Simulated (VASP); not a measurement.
# Be2Fe (P6_3/mmc) in VASP: single point with r2SCAN

Aim: the single point of Be2Fe with r2SCAN.

All numbers are computed with VASP 6.6.1; they aren't measurements. Logs are shortened: lines on timing, memory, paths and dates and some standing lists are left out, and cuts for length are marked.

**1. The cell of the first run**

Symmetry: P6_3/mmc, No. 194, hexagonal system. The conventional cell has a = 4.222 Å, b = 4.222 Å, c = 6.870 Å, α = 90.00°, β = 90.00°, γ = 120.00°. Be (site symmetry mm2) has 6 Be at 2.07 to 2.15 Å and 6 Fe at 2.45 to 2.48 Å within 2.7 Å. Within 2.8 Å of Be (site symmetry -3m) lie 6 Be at 2.12 Å and 6 Fe at 2.47 Å. Fe (site symmetry 3m) has 12 Be at 2.45 to 2.48 Å and 4 Fe at 2.58 to 2.59 Å within 3.2 Å.

**2. Single point, r2SCAN**

The input, POSCAR:

```
Be2Fe
1.0
    4.2224000000      0.0000000000      0.0000000000
   -2.1112000000      3.6567056600      0.0000000000
    0.0000000000      0.0000000000      6.8700000000
Be Fe
8 4
Direct
    0.8303100000      0.6606200000      0.2500000000
    0.1696900000      0.8303100000      0.7500000000
    0.3393800000      0.1696900000      0.2500000000
    0.1696900000      0.3393800000      0.7500000000
    0.8303100000      0.1696900000      0.2500000000
    0.6606200000      0.8303100000      0.7500000000
    0.0000000000      0.0000000000      0.0000000000
    0.0000000000      0.0000000000      0.5000000000
    0.3333333300      0.6666666700      0.0616100000
    0.6666666700      0.3333333300      0.5616100000
    0.3333333300      0.6666666700      0.4383900000
    0.6666666700      0.3333333300      0.9383900000
```

The input, INCAR.step1:

```
SYSTEM = Be2Fe
  PREC = Accurate
  ENCUT = 520
  ISMEAR = -1
  SIGMA = 0.05
  LREAL = .FALSE.
  LASPH = .TRUE.
  NELM = 80
  NBANDS = 36
  GGA = PE
  ALGO = Normal
  EDIFF = 1E-4
  LWAVE = .TRUE.
  LCHARG = .FALSE.
```

The input, INCAR.step2:

```
SYSTEM = Be2Fe
  PREC = Accurate
  ENCUT = 520
  EDIFF = 1E-7
  ISMEAR = -1
  SIGMA = 0.05
  LREAL = .FALSE.
  LASPH = .TRUE.
  NELM = 80
  ALGO = Normal
  ISIF = 2
  LWAVE = .FALSE.
  LCHARG = .TRUE.
  METAGGA = R2SCAN
  LMIXTAU = .TRUE.
  LELF = .TRUE.
  LVHAR = .TRUE.
  NBANDS = 36
  ISTART = 1
```

The input, KPOINTS:

```
Automatic mesh
0
G
  8 8 4
  0 0 0
```

Potentials or basis: VASP PAW PBE potentials, release 64 (Be, Fe).

On the command line:

```console
$ cat potpaw_PBE.64/Be/POTCAR potpaw_PBE.64/Fe/POTCAR > POTCAR
$ cp INCAR.step1 INCAR
$ mpirun -np 1 vasp_std > vasp.out
$ cp INCAR.step2 INCAR
$ mpirun -np 1 vasp_std > vasp.out
```

OUTCAR:

```text
SYSTEM = Be2Fe
   PREC = Accurate
   ENCUT = 520
   EDIFF = 1E-7
   ISMEAR = -1
   LREAL = .FALSE.
   LASPH = .TRUE.
   NELM = 80
   ISIF = 2
   METAGGA = R2SCAN
   ISTART = 1

 ion  position               nearest neighbor table
   1  0.830  0.661  0.250-   3 2.07   5 2.07   7 2.12   8 2.12   3 2.15   5 2.15  10 2.45  12 2.45
                            11 2.48   9 2.48  11 2.48   9 2.48
   2  0.170  0.830  0.750-   4 2.07   6 2.07   7 2.12   8 2.12   4 2.15   6 2.15  11 2.45   9 2.45
                            12 2.48  10 2.48  10 2.48  12 2.48
   3  0.339  0.170  0.250-   1 2.07   5 2.07   7 2.12   8 2.12   1 2.15   5 2.15  10 2.45  12 2.45
                             9 2.48  11 2.48  11 2.48   9 2.48
   4  0.170  0.339  0.750-   2 2.07   6 2.07   7 2.12   8 2.12   2 2.15   6 2.15   9 2.45  11 2.45
                            12 2.48  10 2.48  10 2.48  12 2.48
   5  0.830  0.170  0.250-   1 2.07   3 2.07   7 2.12   8 2.12   1 2.15   3 2.15  12 2.45  10 2.45
                             9 2.48  11 2.48  11 2.48   9 2.48
   6  0.661  0.830  0.750-   4 2.07   2 2.07   7 2.12   8 2.12   4 2.15   2 2.15   9 2.45  11 2.45
                            10 2.48  12 2.48  10 2.48  12 2.48
   7  0.000  0.000  0.000-   1 2.12   4 2.12   3 2.12   6 2.12   5 2.12   2 2.12   9 2.47  12 2.47
                             9 2.47  12 2.47  12 2.47   9 2.47
   8  0.000  0.000  0.500-   1 2.12   4 2.12   3 2.12   6 2.12   5 2.12   2 2.12  10 2.47  11 2.47
                            11 2.47  10 2.47  10 2.47  11 2.47
   9  0.333  0.667  0.062-   2 2.45   4 2.45   6 2.45   7 2.47   7 2.47   7 2.47   3 2.48   1 2.48
                             5 2.48   5 2.48   3 2.48   1 2.48  12 2.58  12 2.58  12 2.58  11 2.59
  10  0.667  0.333  0.562-   5 2.45   1 2.45   3 2.45   8 2.47   8 2.47   8 2.47   6 2.48   4 2.48
                             2 2.48   2 2.48   6 2.48   4 2.48  11 2.58  11 2.58  11 2.58  12 2.59
  11  0.333  0.667  0.438-   2 2.45   4 2.45   6 2.45   8 2.47   8 2.47   8 2.47   3 2.48   1 2.48
                             5 2.48   5 2.48   3 2.48   1 2.48  10 2.58  10 2.58  10 2.58   9 2.59
  12  0.667  0.333  0.938-   5 2.45   1 2.45   3 2.45   7 2.47   7 2.47   7 2.47   6 2.48   4 2.48
                             2 2.48   2 2.48   6 2.48   4 2.48   9 2.58   9 2.58   9 2.58  10 2.59

  LATTYP: Found a hexagonal cell.
 ALAT       =     4.2224000000
 C/A-ratio  =     1.6270367563

  Lattice vectors:

 A1 = (   4.2224000000,   0.0000000000,   0.0000000000)
 A2 = (  -2.1112000000,   3.6567056600,   0.0000000000)
 A3 = (   0.0000000000,   0.0000000000,   6.8700000000)

Analysis of symmetry for initial positions (statically):
=====================================================================
 Subroutine PRICEL returns:
 Original cell was already a primitive cell.

 Routine SETGRP: Setting up the symmetry group for a
 hexagonal supercell.

 Subroutine GETGRP returns: Found 24 space group operations
 (whereof 12 operations were pure point group operations)
 out of a pool of 24 trial point group operations.

The static configuration has the point symmetry D_3d.
 The point group associated with its full space group is D_6h.

Analysis of symmetry for dynamics (positions and initial velocities):
=====================================================================
 Subroutine PRICEL returns:
 Original cell was already a primitive cell.

 Routine SETGRP: Setting up the symmetry group for a
 hexagonal supercell.

 Subroutine GETGRP returns: Found 24 space group operations
 (whereof 12 operations were pure point group operations)
 out of a pool of 24 trial point group operations.

The dynamic configuration has the point symmetry D_3d.
 The point group associated with its full space group is D_6h.

 Subroutine INISYM returns: Found 24 space group operations
 (whereof 12 operations are pure point group operations),
 and found     1 'primitive' translations

----------------------------------------------------------------------------------------

                                     Primitive cell

  volume of cell :     106.0733

  direct lattice vectors                    reciprocal lattice vectors
     4.222400000  0.000000000  0.000000000     0.236832133  0.136735096  0.000000000
    -2.111200000  3.656705660  0.000000000     0.000000000  0.273470192  0.000000000
     0.000000000  0.000000000  6.870000000     0.000000000  0.000000000  0.145560408

  length of vectors
     4.222400000  4.222399996  6.870000000     0.273470192  0.273470192  0.145560408

[... 42 lines left out ...]
     0.000000000  0.000000000  0.036390102     0.000000000  0.000000000  0.250000000

  Length of vectors
     0.034183774  0.034183774  0.036390102

  Shift w.r.t. Gamma in fractional coordinates (k-lattice)
     0.000000000  0.000000000  0.000000000

 Subroutine IBZKPT returns following result:
 ===========================================

 Found     30 irreducible k-points:

 Following reciprocal coordinates:
            Coordinates               Weight
  0.000000  0.000000  0.000000      1.000000
  0.125000 -0.000000  0.000000      6.000000
  0.250000 -0.000000  0.000000      6.000000
  0.375000  0.000000  0.000000      6.000000
  0.500000 -0.000000  0.000000      3.000000
  0.125000  0.125000  0.000000      6.000000
[... 16 lines left out ...]
  0.250000 -0.000000  0.500000      6.000000
  0.375000  0.000000  0.500000      6.000000
 [... further k-points ...]
   k-points           NKPTS =     30   k-points in BZ     NKDIM =     30   number of bands    NBANDS=     36
   number of dos      NEDOS =    301   number of ions     NIONS =     12
   total plane-waves  NPLWV =  55296
   dimension x,y,z NGX =    32 NGY =   32 NGZ =   54
   dimension x,y,z NGXF=    64 NGYF=   64 NGZF=  108
   ions per type =               8   4
   NGX,Y,Z   is equivalent  to a cutoff of  12.60, 12.60, 13.07 a.u.
   NGXF,Y,Z  is equivalent  to a cutoff of  25.20, 25.20, 26.13 a.u.
 SYSTEM =  Be2Fe
   PREC   = accura    normal or accurate (medium, high low for compatibility)
   ISTART =      1    job   : 0-new  1-cont  2-samecut
   ICHARG =      0    charge: 1-file 2-atom 10-const
   ISPIN  =      1    spin polarized calculation?
   LNONCOLLINEAR =      F non collinear calculations
   LSORBIT =      F    spin-orbit coupling
   LASPH  =      T    aspherical Exc in radial PAW
   ENCUT  =  520.0 eV  38.22 Ry    6.18 a.u.   7.85  7.85 12.77*2*pi/ulx,y,z
   NELM   =     80;   NELMIN=  2; NELMDL=  0     # of ELM steps
   EDIFF  = 0.1E-06   stopping-criterion for ELM
   LREAL  =      F    real-space projection
   EDIFFG = 0.1E-05   stopping-criterion for IOM
   NSW    =      0    number of steps for IOM
   IBRION =     -1    ionic relax: 0-MD 1-quasi-New 2-CG
   NFREE  =      0    steps in history (QN), initial steepest desc. (CG)
   ISIF   =      2    stress and relaxation
   ISYM   =      2    0-nonsym 1-usesym 2-fastsym
   POTIM  = 0.5000    time-step for ionic-motion
   TEBEG  =    0.0;   TEEND  =   0.0 temperature during run
   PSTRESS=    0.0 pullay stress
   NELECT =      48.0000    total number of electrons
   NUPDOWN=      -1.0000    fix difference up-down
   EMIN   =  10.00;   EMAX   =-10.00  energy-range for DOS
   EFERMI =   0.00;   METHOD = LEGACY
   ISMEAR =    -1;   SIGMA  =   0.05  broadening in eV -4-tet -1-fermi 0-gaus
   EFERMI_NEDOS =   21; number of points for ismear=-14 and -15
   IALGO  =     38    algorithm
   IMIX   =      4    mixing-type and parameters
     AMIX     =   0.40;   BMIX     =  1.00
     AMIX_MAG =   1.60;   BMIX_MAG =  1.00
  volume/ion in A,a.u.               =       8.84        59.65
  Fermi-wavevector in a.u.,A,eV,Ry     =   1.256859  2.375119 21.493047  1.579694
  Thomas-Fermi vector in A             =   2.390546
   LORBIT       =      0    0 simple, 1 ext, 2 COOP (PROOUT), +10 PAW based schemes
   METAGGA = R2SCAN    functional components
   LHFCALC =     F    Hartree Fock is set to
   AEXX    =    0.0000 exact exchange contribution
   IVDW    =     0    specifies the selected vdW correction
   LEPSILON=     F    determine dielectric tensor
   LRPA    =     F    only Hartree local field effects (RPA)
 non-spin polarized calculation
  energy-cutoff  :      520.00
  volume of cell :      106.07
 maximum number of plane-waves:      2870
 NGX is ok and might be reduce to    32
   NGX = 15   NGY = 15   NGZ = 25

 number of electron      48.0000012 magnetization

 Free energy of the ion-electron system (eV)
  ---------------------------------------------------
  ext. energy  EPLUGINS =         0.00000000
  ---------------------------------------------------
  free energy    TOTEN  =       -91.78182371 eV

  energy without entropy =      -91.65962835  energy(sigma->0) =      -91.72072603

 E-fermi :   5.9660     XC(G=0): -12.6766

 val. band max:        5.9653157085   @ k =   0.3750   0.1250   0.2500
 cond. band min:       5.9676833236   @ k =   0.3750   0.0000   0.0000
 fundamental gap:      0.0023676151
 Fermi energy:         5.9660187962

 k-point     1 :       0.0000    0.0000    0.0000
  band No.  band energies     occupation
      1      -4.4223      2.00000
      2      -1.8118      2.00000
      3      -1.5997      2.00000
      4       2.3774      2.00000
      5       2.5270      2.00000
      6       2.5270      2.00000
[... 925 lines left out ...]
     35      12.3537      0.00000
     36      12.3537      0.00000

 [... further k-points ...]

------------------------ aborting loop because EDIFF is reached ----------------------------------------

  FORCE on cell =-STRESS in cart. coord.  units (eV):
  Direction    XX          YY          ZZ          XY          YZ          ZX
  --------------------------------------------------------------------------------------
  -------------------------------------------------------------------------------------
  Total       -9.2974337     -9.2974337     -9.8355838     -0.0000000     -0.0000000     -0.0000000
  in kB     -140.4324777   -140.4324773   -148.5609300     -0.0000000     -0.0000000     -0.0000000
  external PRESSURE =    -143.1419616 kB  Pullay stress =       0.0000000 kB

 VOLUME and BASIS-vectors are now :
 -----------------------------------------------------------------------------
  energy-cutoff  :      520.00
  volume of cell :      106.07
      direct lattice vectors                 reciprocal lattice vectors
     4.222400000  0.000000000  0.000000000     0.236832133  0.136735096  0.000000000
    -2.111200000  3.656705660  0.000000000     0.000000000  0.273470192  0.000000000
     0.000000000  0.000000000  6.870000000     0.000000000  0.000000000  0.145560408

 POSITION                                       TOTAL-FORCE (eV/Angst)
 -----------------------------------------------------------------------------------
      2.11120      2.41569      1.71750        -0.000000     -0.168322      0.000000
     -1.03645      3.03620      5.15250         0.145772     -0.084161      0.000000
      1.07475      0.62051      1.71750         0.145772      0.084161      0.000000
      0.00000      1.24101      5.15250        -0.000000      0.168322      0.000000
      3.14765      0.62051      1.71750        -0.145772      0.084161      0.000000
      1.03645      3.03620      5.15250        -0.145772     -0.084161      0.000000
      0.00000      0.00000      0.00000        -0.000000      0.000000      0.000000
      0.00000      0.00000      3.43500        -0.000000      0.000000      0.000000
     -0.00000      2.43780      0.42326        -0.000000      0.000000     -0.031016
      2.11120      1.21890      3.85826        -0.000000      0.000000     -0.031016
     -0.00000      2.43780      3.01174        -0.000000      0.000000      0.031016
      2.11120      1.21890      6.44674        -0.000000      0.000000      0.031016
 -----------------------------------------------------------------------------------
    total drift:                               -0.000000      0.000000     -0.000000

  FREE ENERGIE OF THE ION-ELECTRON SYSTEM (eV)
  ---------------------------------------------------
  free  energy   TOTEN  =       -91.7818237106 eV

  energy  without entropy=      -91.6596283502  energy(sigma->0) =      -91.72072603
```

Wall time 8.1 min (1 thread of Intel Xeon 8259CL, shared host); peak memory 0.29 GiB.

What came out:

| Quantity | Value |
| --- | --- |
| Free energy | -91.7818 eV |
| Pressure | -14.3 GPa |
| Largest force | 0.168 eV/Å |
| Band gap on the k mesh | zero (bands 24 and 25 overlap by 0.32 eV) |

Forces on the atoms (eV/Å):
```
Be   0.000 -0.168  0.000
Be   0.146 -0.084  0.000
Be   0.146  0.084  0.000
Be   0.000  0.168  0.000
Be  -0.146  0.084  0.000
Be  -0.146 -0.084  0.000
Be   0.000  0.000  0.000
Be   0.000  0.000  0.000
Fe   0.000  0.000 -0.031
Fe   0.000  0.000 -0.031
Fe   0.000  0.000  0.031
Fe   0.000  0.000  0.031
```

Stress tensor (GPa, compression positive):
```
-14.04   0.00   0.00
  0.00 -14.04   0.00
  0.00   0.00 -14.86
```

Caveat: the cell stands under tension; the PAW data sets were made with another functional, which shifts forces and pressure a little; the run has no spin polarisation. Spin polarisation is off, so any magnetic state and its effect on volume and gap are missing.
